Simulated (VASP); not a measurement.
# What spin-orbit coupling changes in Lanthanum, part 2 of 4

What does spin-orbit coupling change in Lanthanum, and what does it cost? All runs use PBE. Left out of this account: 1 further run (fields: a reference on another mesh). The start is a cell from a database of measured crystal structures.

VASP 6.6.1, plane waves and PAW; the level of theory is named at each step.

Still holding for the runs below: The k-mesh is coarse for a metal.

So far. Step 2 (Bands along the symmetry lines (PBE)): There is no gap at this level.

## 3. Band structure (PBE + SOC)

This step: PBE, spin-orbit coupling; plane waves and PAW (La) (VASP 6.6.1).

The mesh alone shows little of the dispersion and can miss band extrema, so KPOINTS_OPT adds a path through the symmetry points after the self-consistent cycle. Spin-orbit coupling needs spinors and the noncollinear program, where each band holds one electron.

INCAR reads:

```
SYSTEM = La
PREC = Accurate
ENCUT = 400
EDIFF = 1E-06
NELM = 100
ISMEAR = -1
SIGMA = 0.05
LREAL = .FALSE.
ALGO = Normal
GGA = PE
LNONCOLLINEAR = .TRUE.
MAGMOM = 0 0 0 0 0 0 0 0 0 0 0 0
NBANDS = 56
GGA_COMPAT = .FALSE.
LASPH = .TRUE.
LSORBIT = .TRUE.
LMAXMIX = 6
LORBIT = 11
LWAVE = .FALSE.
LCHARG = .FALSE.
KPAR = 4
```

POSCAR reads:

```
La
1.0
    3.7700000000      0.0000000000      0.0000000000
   -1.8850000000      3.2649157723      0.0000000000
    0.0000000000      0.0000000000     12.1590000000
La
4
Direct
    0.0000000000      0.0000000000      0.0000000000
    0.0000000000      0.0000000000      0.5000000000
    0.3333333333      0.6666666667      0.7500000000
    0.6666666667      0.3333333333      0.2500000000
```

KPOINTS reads:

```
Automatic mesh
0
Gamma
8 8 3
0 0 0
```

KPOINTS_OPT reads:

```
Line mode
16
Line-mode
Reciprocal
  0.00000000   0.00000000   0.00000000 GAMMA
  0.50000000   0.00000000   0.00000000 M

  0.50000000   0.00000000   0.00000000 M
  0.33333333   0.33333333   0.00000000 K

  0.33333333   0.33333333   0.00000000 K
  0.00000000   0.00000000   0.00000000 GAMMA

  0.00000000   0.00000000   0.00000000 GAMMA
  0.00000000   0.00000000   0.50000000 A

  0.00000000   0.00000000   0.50000000 A
  0.50000000   0.00000000   0.50000000 L

  0.50000000   0.00000000   0.50000000 L
  0.33333333   0.33333333   0.50000000 H

  0.33333333   0.33333333   0.50000000 H
  0.00000000   0.00000000   0.50000000 A

  0.50000000   0.00000000   0.50000000 L
  0.50000000   0.00000000   0.00000000 M

  0.33333333   0.33333333   0.00000000 K
  0.33333333   0.33333333   0.50000000 H
```

Potentials, in the order of the species: La (PBE family, release 64).

Started as:

```
$ mpirun -np 4 vasp_ncl
```

Output:

```text
[... set-up lines as in an earlier step ...]
 entering main loop
       N       E                     dE             d eps       ncg     rms          rms(c)
DAV:   1     0.585397628759E+03    0.58540E+03   -0.12099E+04  2256   0.172E+03
DAV:   2     0.134821822166E+03   -0.45058E+03   -0.43813E+03  3248   0.435E+02
DAV:   3     0.183807011697E+01   -0.13298E+03   -0.13041E+03  3728   0.290E+02
DAV:   4    -0.166905011205E+02   -0.18529E+02   -0.18032E+02  4120   0.118E+02
DAV:   5    -0.198602622846E+02   -0.31698E+01   -0.30545E+01  4472   0.476E+01    0.552E+00
DAV:   6    -0.205663106135E+02   -0.70605E+00   -0.67871E+00  4472   0.231E+01    0.257E+00
DAV:   7    -0.207182453488E+02   -0.15193E+00   -0.14242E+00  4480   0.129E+01    0.845E-01
DAV:   8    -0.207503177720E+02   -0.32072E-01   -0.31252E-01  4480   0.488E+00    0.304E-01
DAV:   9    -0.207574875281E+02   -0.71698E-02   -0.72880E-02  4464   0.304E+00    0.182E-01
DAV:  10    -0.207592496647E+02   -0.17621E-02   -0.18942E-02  4480   0.118E+00    0.107E-01
DAV:  11    -0.207597273942E+02   -0.47773E-03   -0.47054E-03  4448   0.725E-01    0.824E-02
DAV:  12    -0.207599242190E+02   -0.19682E-03   -0.14500E-03  4144   0.342E-01    0.207E-02
DAV:  13    -0.207599582984E+02   -0.34079E-04   -0.40589E-04  4216   0.198E-01    0.636E-03
DAV:  14    -0.207599665962E+02   -0.82978E-05   -0.11191E-04  3256   0.888E-02    0.585E-03
DAV:  15    -0.207599713727E+02   -0.47764E-05   -0.36182E-05  2872   0.543E-02    0.152E-03
DAV:  16    -0.207599719584E+02   -0.58575E-06   -0.10448E-05  2608   0.323E-02    0.368E-04
DAV:  17    -0.207599720743E+02   -0.11582E-06   -0.32281E-06  2496   0.185E-02
   1 F= -.20759972E+02 E0= -.20734517E+02  d E =-.509094E-01  mag=     0.0000    -0.0000     0.0000
 Start KPOINTS_OPT (optional k-point list driver)
k-point batch [1-20\144]
       N       E                     dE             ncg
DAV:   1     0.584830876536E+04   -0.77226E+04     2240
DAV:   2    -0.309877742553E+04   -0.89471E+04     3240
DAV:   3    -0.604240594510E+04   -0.29436E+04     3776
DAV:   4    -0.646506704703E+04   -0.42266E+03     4128
DAV:   5    -0.652633007455E+04   -0.61263E+02     4472
DAV:   6    -0.653924938298E+04   -0.12919E+02     4480
DAV:   7    -0.654220145851E+04   -0.29521E+01     4480
DAV:   8    -0.654296439372E+04   -0.76294E+00     4480
DAV:   9    -0.654317532756E+04   -0.21093E+00     4480
DAV:  10    -0.654323736032E+04   -0.62033E-01     4480
DAV:  11    -0.654325597176E+04   -0.18611E-01     4480
DAV:  12    -0.654326178670E+04   -0.58149E-02     4464
DAV:  13    -0.654326364961E+04   -0.18629E-02     4016
DAV:  14    -0.654326426696E+04   -0.61735E-03     2888
DAV:  15    -0.654326447730E+04   -0.21033E-03     2576
DAV:  16    -0.654326455152E+04   -0.74225E-04     2520
DAV:  17    -0.654326457850E+04   -0.26979E-04     2416
DAV:  18    -0.654326458859E+04   -0.10090E-04     2360
DAV:  19    -0.654326459237E+04   -0.37782E-05     2048
DAV:  20    -0.654326459384E+04   -0.14664E-05     1824
DAV:  21    -0.654326459453E+04   -0.69633E-06     1768
[...]
k-point batch [141-144\144]
       N       E                     dE             ncg
DAV:   1     0.223197912234E+05   -0.44377E+04      448
DAV:   2     0.205114012937E+05   -0.18084E+04      664
DAV:   3     0.200661516734E+05   -0.44525E+03      704
DAV:   4     0.199957678963E+05   -0.70384E+02      864
DAV:   5     0.199823655284E+05   -0.13402E+02      888
DAV:   6     0.199785191350E+05   -0.38464E+01      896
DAV:   7     0.199775354427E+05   -0.98369E+00      888
DAV:   8     0.199773196007E+05   -0.21584E+00      896
DAV:   9     0.199772712400E+05   -0.48361E-01      896
DAV:  10     0.199772606635E+05   -0.10577E-01      872
DAV:  11     0.199772582324E+05   -0.24311E-02      872
DAV:  12     0.199772577030E+05   -0.52941E-03      768
DAV:  13     0.199772575907E+05   -0.11220E-03      592
DAV:  14     0.199772575689E+05   -0.21842E-04      592
DAV:  15     0.199772575653E+05   -0.35675E-05      568
DAV:  16     0.199772575651E+05   -0.27060E-06      464
```

Elapsed: 24 min, on 4 MPI ranks of AMD EPYC 7R43, shared host; peak memory 2.6 GiB.

OUTCAR, selected parts (step 3):

```text
 Found     20 irreducible k-points:

   k-points           NKPTS =     20   k-points in BZ     NKDIM =     20   number of bands    NBANDS=     56

   NELECT =      44.0000    total number of electrons

 E-fermi :   7.8037

 k-point     1 :       0.0000    0.0000    0.0000
  band No.  band energies     occupation
    ...
     36       5.9190      1.00000
     37       5.9244      1.00000
     38       5.9244      1.00000
     39       6.0603      1.00000
     40       6.0603      1.00000
     41       8.2923      0.00006
     42       8.2923      0.00006
     43       8.4123      0.00001
     44       8.4123      0.00001
     45       8.9884      0.00000
    ...

 k-point     2 :       0.1250    0.0000    0.0000
  band No.  band energies     occupation
    ...
     36       6.2632      1.00000
     37       6.2755      1.00000
     38       6.2755      1.00000
     39       6.4260      1.00000
     40       6.4260      1.00000
     41       7.8838      0.16785
     42       7.8838      0.16785
     43       8.1376      0.00126
     44       8.1376      0.00126
     45       8.3461      0.00002
    ...

  Total       -0.2017712     -0.2017712     -0.2473173      0.0000000      0.0000000     -0.0000000
  in kB       -2.1600241     -2.1600241     -2.6476095      0.0000000      0.0000000     -0.0000000
  external PRESSURE =      -2.3225525 kB  Pullay stress =       0.0000000 kB

 POSITION                                       TOTAL-FORCE (eV/Angst)
 -----------------------------------------------------------------------------------
      0.00000      0.00000      0.00000        -0.000000     -0.000000      0.000000
      0.00000      0.00000      6.07950        -0.000000     -0.000000      0.000000
     -0.00000      2.17661      9.11925        -0.000000      0.000000      0.000000
      1.88500      1.08831      3.03975         0.000000     -0.000000     -0.000000
 -----------------------------------------------------------------------------------
    total drift:                               -0.000000      0.000000      0.000000

  FREE ENERGIE OF THE ION-ELECTRON SYSTEM (eV)
  ---------------------------------------------------
  free  energy   TOTEN  =       -20.7599720743 eV

  energy  without entropy=      -20.7090626243  energy(sigma->0) =      -20.73451735

 Spin-Orbit-Coupling matrix elements
 Ion:    1  E_soc:     -0.5972991
 Ion:    2  E_soc:     -0.5972991
 Ion:    3  E_soc:     -0.5998161
 Ion:    4  E_soc:     -0.5998161

 total charge
# of ion       s       p       d       f       tot
--------------------------------------------------
    1        2.065   5.555   0.885   0.086   8.590
    2        2.065   5.555   0.885   0.086   8.590
    3        2.067   5.561   0.878   0.078   8.584
    4        2.067   5.561   0.878   0.078   8.584
--------------------------------------------------
tot          8.264  22.231   3.527   0.327  34.349

 magnetization (x)
# of ion       s       p       d       f       tot
--------------------------------------------------
    1        0.000   0.000   0.000   0.000   0.000
    2       -0.000   0.000   0.000  -0.000  -0.000
    3       -0.000   0.000   0.000   0.000   0.000
    4        0.000  -0.000  -0.000  -0.000  -0.000
--------------------------------------------------
tot          0.000  -0.000   0.000   0.000  -0.000

 magnetization (y)
# of ion       s       p       d       f       tot
--------------------------------------------------
    1        0.000   0.000   0.000   0.000   0.000
    2        0.000   0.000   0.000  -0.000  -0.000
    3       -0.000   0.000   0.000   0.000   0.000
    4       -0.000   0.000   0.000   0.000   0.000
--------------------------------------------------
tot         -0.000   0.000   0.000   0.000   0.000

 magnetization (z)
# of ion       s       p       d       f       tot
--------------------------------------------------
    1        0.000   0.000  -0.000  -0.000  -0.000
    2        0.000  -0.000  -0.000   0.000  -0.000
    3        0.000   0.000   0.000   0.000   0.000
    4        0.000   0.000   0.000   0.000   0.000
--------------------------------------------------
tot          0.000   0.000  -0.000  -0.000  -0.000

[... 8 parts as in an earlier step ...]

[... 5 further parts left out ...]
```

Numbers from this step:

```
bands                   : 56
free energy (TOTEN)     : -20.76 eV
energy at zero smearing : -20.73 eV
Fermi energy            : 7.804 eV
pressure                : -0.2323 GPa
```

On-site spin-orbit energy by atom:

```csv
atom,on-site spin-orbit energy (eV)
La1,-0.597
La2,-0.597
La3,-0.600
La4,-0.600
```

Electronic bands along the path, in eV, zero at the Fermi level; # counts the bands kept:

| point | #9 | #10 | #11 | #12 | #13 | #14 | #15 | #16 |
| --- | --- | --- | --- | --- | --- | --- | --- | --- |
| Γ | 0.49 | 0.49 | 0.61 | 0.61 | 1.18 | 1.19 | 1.24 | 1.24 |
| 0.47 of the way | -0.30 | -0.30 | -0.10 | -0.10 | 0.14 | 0.14 | 0.23 | 0.23 |
| M | -0.67 | -0.67 | -0.30 | -0.30 | -0.21 | -0.21 | 0.42 | 0.42 |
| 0.47 of the way | -0.43 | -0.43 | -0.23 | -0.23 | -0.10 | -0.10 | 0.03 | 0.03 |
| K | -0.50 | -0.50 | -0.01 | -0.01 | 0.14 | 0.14 | 0.18 | 0.18 |
| 0.47 of the way | -0.42 | -0.42 | -0.33 | -0.33 | 0.10 | 0.10 | 0.29 | 0.29 |
| Γ | 0.49 | 0.49 | 0.61 | 0.61 | 1.18 | 1.18 | 1.24 | 1.24 |
| 0.53 of the way | 0.57 | 0.57 | 0.86 | 0.86 | 1.03 | 1.03 | 1.20 | 1.20 |
| A | 0.78 | 0.78 | 0.78 | 0.78 | 1.21 | 1.21 | 1.21 | 1.21 |
| 0.53 of the way | -0.30 | -0.30 | -0.30 | -0.30 | 0.33 | 0.33 | 0.33 | 0.33 |
| L | -1.06 | -1.06 | -1.06 | -1.06 | 0.63 | 0.63 | 0.63 | 0.63 |
| 0.47 of the way | -0.77 | -0.77 | -0.76 | -0.76 | 0.38 | 0.38 | 0.43 | 0.43 |
| H | -0.11 | -0.11 | -0.08 | -0.08 | 0.00 | 0.00 | 0.05 | 0.05 |
| 0.47 of the way | -0.26 | -0.26 | -0.25 | -0.25 | 0.03 | 0.03 | 0.03 | 0.03 |
| A | 0.78 | 0.78 | 0.78 | 0.78 | 1.21 | 1.21 | 1.21 | 1.21 |
| jump to L | -1.06 | -1.06 | -1.06 | -1.06 | 0.63 | 0.63 | 0.63 | 0.63 |
| 0.47 of the way | -0.86 | -0.86 | -0.83 | -0.83 | 0.40 | 0.40 | 0.44 | 0.44 |
| M | -0.67 | -0.67 | -0.30 | -0.30 | -0.21 | -0.21 | 0.42 | 0.42 |
| jump to K | -0.50 | -0.50 | -0.01 | -0.01 | 0.14 | 0.14 | 0.18 | 0.18 |
| 0.53 of the way | -0.28 | -0.28 | -0.14 | -0.14 | 0.10 | 0.10 | 0.14 | 0.14 |
| H | -0.11 | -0.11 | -0.08 | -0.08 | 0.00 | 0.00 | 0.05 | 0.05 |

There is no gap at this level. Without the coupling there was no gap either. The run took 3.4 times the core time, with 56 spinor bands against 36.

Of the bands kept, 8 cross the Fermi level on this path (spinor bands, one electron each).

## 4. Total and projected DOS (PBE)

This step: PBE; plane waves and PAW (La) (VASP 6.6.1).

Here the states are counted by energy and projected on the atoms.

INCAR reads:

```
SYSTEM = La
PREC = Accurate
ENCUT = 400
EDIFF = 1E-06
NELM = 100
ISMEAR = -5
SIGMA = 0.05
LREAL = .FALSE.
ALGO = Normal
GGA = PE
NBANDS = 36
LASPH = .TRUE.
LORBIT = 11
LWAVE = .FALSE.
LCHARG = .FALSE.
KPAR = 4
NEDOS = 2001
```

POSCAR is that of step 3.

KPOINTS is that of step 3.

Started as:

```
$ mpirun -np 4 vasp_std
```

Output:

```text
[... set-up lines as in an earlier step ...]
 entering main loop
       N       E                     dE             d eps       ncg     rms          rms(c)
DAV:   1     0.543009826202E+03    0.54301E+03   -0.12025E+04  1440   0.133E+03
DAV:   2     0.905018798089E+02   -0.45251E+03   -0.43796E+03  1952   0.323E+02
DAV:   3    -0.675074116157E+01   -0.97253E+02   -0.94061E+02  2232   0.170E+02
DAV:   4    -0.175507306303E+02   -0.10800E+02   -0.10361E+02  2728   0.618E+01
DAV:   5    -0.191954953315E+02   -0.16448E+01   -0.16136E+01  2872   0.260E+01    0.514E+00
DAV:   6    -0.194623008316E+02   -0.26681E+00   -0.28422E+00  2872   0.113E+01    0.253E+00
DAV:   7    -0.195254549991E+02   -0.63154E-01   -0.61355E-01  2856   0.567E+00    0.643E-01
DAV:   8    -0.195410945636E+02   -0.15640E-01   -0.13182E-01  2872   0.233E+00    0.146E-01
DAV:   9    -0.195442031662E+02   -0.31086E-02   -0.30196E-02  2880   0.120E+00    0.907E-02
DAV:  10    -0.195450051665E+02   -0.80200E-03   -0.76958E-03  2856   0.592E-01    0.275E-02
DAV:  11    -0.195451944479E+02   -0.18928E-03   -0.20426E-03  2824   0.287E-01    0.333E-02
DAV:  12    -0.195452568440E+02   -0.62396E-04   -0.57207E-04  2800   0.147E-01    0.168E-02
DAV:  13    -0.195452773776E+02   -0.20534E-04   -0.17149E-04  2784   0.800E-02    0.482E-03
DAV:  14    -0.195452824260E+02   -0.50485E-05   -0.51640E-05  2248   0.409E-02    0.764E-04
DAV:  15    -0.195452842466E+02   -0.18206E-05   -0.15626E-05  1992   0.254E-02    0.988E-04
DAV:  16    -0.195452852442E+02   -0.99761E-06   -0.49752E-06  1920   0.138E-02
   1 F= -.19545285E+02 E0= -.19545285E+02  d E =0.000000E+00
 -----------------------------------------------------------------------------
|                                                                             |
|           W    W    AA    RRRRR   N    N  II  N    N   GGGG   !!!           |
|           W    W   A  A   R    R  NN   N  II  NN   N  G    G  !!!           |
|           W    W  A    A  R    R  N N  N  II  N N  N  G       !!!           |
|           W WW W  AAAAAA  RRRRR   N  N N  II  N  N N  G  GGG   !            |
|           WW  WW  A    A  R   R   N   NN  II  N   NN  G    G                |
|           W    W  A    A  R    R  N    N  II  N    N   GGGG   !!!           |
|                                                                             |
|     Tetrahedron method does not include variations of the Fermi             |
|     occupations, so forces and stress will be inaccurate. We suggest        |
|     using a different smearing scheme ISMEAR = 1 or 2 for metals in         |
|     relaxations.                                                            |
|                                                                             |
 -----------------------------------------------------------------------------
```

Run time: 56 s. Hardware: 4 MPI ranks; peak memory 0.9 GiB.

From OUTCAR (step 4):

```text
 Found     20 irreducible k-points:

   NELECT =      44.0000    total number of electrons

 E-fermi :   7.8471

 k-point     1 :       0.0000    0.0000    0.0000
  band No.  band energies     occupation
    ...
     16      -8.0826      2.00000
     17       4.6115      2.00000
     18       5.9204      2.00000
     19       5.9208      2.00000
     20       6.0621      2.00000
     21       8.2929      0.00000
     22       8.4164      0.00000
     23       9.0500      0.00000
     24       9.0500      0.00000
     25       9.0577      0.00000
    ...

 k-point     2 :       0.1250    0.0000    0.0000
  band No.  band energies     occupation
    ...
     17       5.0065      2.00000
     18       6.2647      2.00000
     19       6.2723      2.00000
     20       6.4284      2.00000
     21       7.8856      0.80206
     22       8.1419     -0.10108
     23       8.3487      0.00000
     24       8.3990      0.00000
     25       8.5823      0.00000
     26       9.0447      0.00000
    ...

  Total       -0.0991246     -0.0991246     -0.2434396      0.0000000      0.0000000     -0.0000000
  in kB       -1.0611595     -1.0611595     -2.6060970      0.0000000      0.0000000     -0.0000000
  external PRESSURE =      -1.5761386 kB  Pullay stress =       0.0000000 kB

 POSITION                                       TOTAL-FORCE (eV/Angst)
 -----------------------------------------------------------------------------------
      0.00000      0.00000      0.00000        -0.000000      0.000000     -0.000000
      0.00000      0.00000      6.07950         0.000000      0.000000     -0.000000
     -0.00000      2.17661      9.11925         0.000000      0.000000      0.000000
      1.88500      1.08831      3.03975        -0.000000      0.000000     -0.000000
 -----------------------------------------------------------------------------------
    total drift:                               -0.000000     -0.000000      0.000000

  FREE ENERGIE OF THE ION-ELECTRON SYSTEM (eV)
  ---------------------------------------------------
  free  energy   TOTEN  =       -19.5452852442 eV

  energy  without entropy=      -19.5452852442  energy(sigma->0) =      -19.54528524

 total charge
# of ion       s       p       d       f       tot
--------------------------------------------------
    1        2.066   5.554   0.886   0.085   8.590
    2        2.066   5.554   0.886   0.085   8.590
    3        2.067   5.561   0.877   0.078   8.583
    4        2.067   5.561   0.877   0.078   8.583
--------------------------------------------------
tot          8.265  22.230   3.526   0.325  34.346

[... 9 parts as in an earlier step ...]

[... 5 further parts left out ...]
```

With tetrahedra the forces and stress of a metal are not exact derivatives of the energy.

This step gave:

```
SCF cycles             : 16
bands                  : 36
free energy (TOTEN)    : -19.55 eV
Fermi energy           : 7.847 eV
pressure               : -0.1576 GPa
DOS at the Fermi level : 7.848 states/eV/cell
```

The density of states has structure finer than the step of the table below, so its rows give means over 0.25 eV, whole bins alone (the curve runs from -12.0 to 0.925 eV). Peaks (eV: height): total -1.198: 8.80, -0.796: 8.41, 0.065: 10.6, 0.638: 10.8, 0.868: 9.54; La d -1.198: 2.62, -0.796: 2.75, 0.065: 3.40, 0.638: 3.19, 0.868: 2.46; La f 0.638: 2.23.

States under -12.0 eV and over 0.9 eV are left out. Density of states against energy, zero at the Fermi level; means over each step; values in states/eV/cell:

```
energy (eV)    total     La d     La f
      -3.50        0        0        0
      -3.25  0.00494        0        0
      -3.00    0.135   8.8e-6        0
      -2.75    0.345  0.00191        0
      -2.50    0.369  0.00619        0
      -2.25    0.599   0.0152   1.8e-4
      -2.00    0.909   0.0585  0.00235
      -1.75     3.07    0.640   0.0179
      -1.50     6.48     1.62   0.0608
      -1.25     7.92     2.24    0.125
      -1.00     7.34     2.31    0.166
      -0.75     6.88     2.33    0.206
      -0.50     6.26     2.26    0.263
      -0.25     5.56     1.94    0.343
       0.00     6.99     2.28    0.674
       0.25     7.16     2.29    0.955
       0.50     7.20     2.24     1.29
       0.75     8.84     2.47     2.03
```

Of the states within 0.3 eV of the Fermi level, the largest shares in the PAW spheres are La d 33 % and La f 10 %. The rest lies in smaller channels or between the spheres.

(Part 2 of 4 ends here.)

[Lines on the potential files, build, host, timing and source positions are cut from VASP's logs without a mark.]

[Logs are printed without paths, hosts, clocks, repeated set-up lines and the standing remarks that a program may print on its own settings, such as how far it seeks lower states.]

[Hosts, paths, dates, database ids (printed as entryN), source tags and the programs' standing remarks are cut or masked in the printed files.]

[A measured line is paired with the nearest computed mode of its activity, which favours agreement.]

[In band tables of VASP the shares of atoms and orbitals are scaled to a sum of 1 inside the atoms' spheres.]
